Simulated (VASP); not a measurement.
Input of a VASP 6.6.1 run:

Contents of INCAR:

```
PREC = Accurate ; ENCUT = 520
EDIFF = 1E-6 ; ISMEAR = -1
SIGMA = 0.1 ; LREAL = F
LASPH = T ; NELM = 80
ALGO = Normal ; ISIF = 2
LWAVE = F ; LCHARG = F
GGA = PS ; IVDW = 12
NBANDS = 16
```

Contents of KPOINTS:

```
Automatic mesh
0
Gamma
  7 7 7
```

File POSCAR:

```
Si
1.0
    5.3511466949      0.0000003674      0.0000001029
    4.0289886768      3.3457945853     -0.0000000032
    1.3221577131      0.1615227820      3.3418931979
Si
4
Direct
    0.7273940000      0.2726060000      0.7273940000
    0.2726060000      0.7273940000      0.2726060000
    0.7797690000      0.7797690000      0.2202310000
    0.2202310000      0.2202310000      0.7797690000
```

Potentials or basis: VASP PAW PBE potentials, release 64 (Si).

Run with:

```console
$ cat potpaw_PBE.64/Si/POTCAR > POTCAR
$ mpirun -np 1 vasp_std > vasp.out
```

Task: What does it give for the band gap on the k mesh?

Result: Zero (bands 8 and 9 overlap by 3.04 eV).

Task: What does it give for the pressure?

Result: -3.1 GPa.

Stress tensor (GPa, compression positive):
```
-3.82 -0.29  0.30
-0.29 -2.76  0.54
 0.30  0.54 -2.81
```

Caveat: the cell stands under tension; the PAW data sets were made with another functional, which shifts forces and pressure a little.

The PBEsol+D3(BJ) single point behind this (4 atoms in its input) took 20 s of wall time on one MPI rank of Intel Xeon 6975P-C (Granite Rapids). The host was shared with other jobs, which can slow a run.
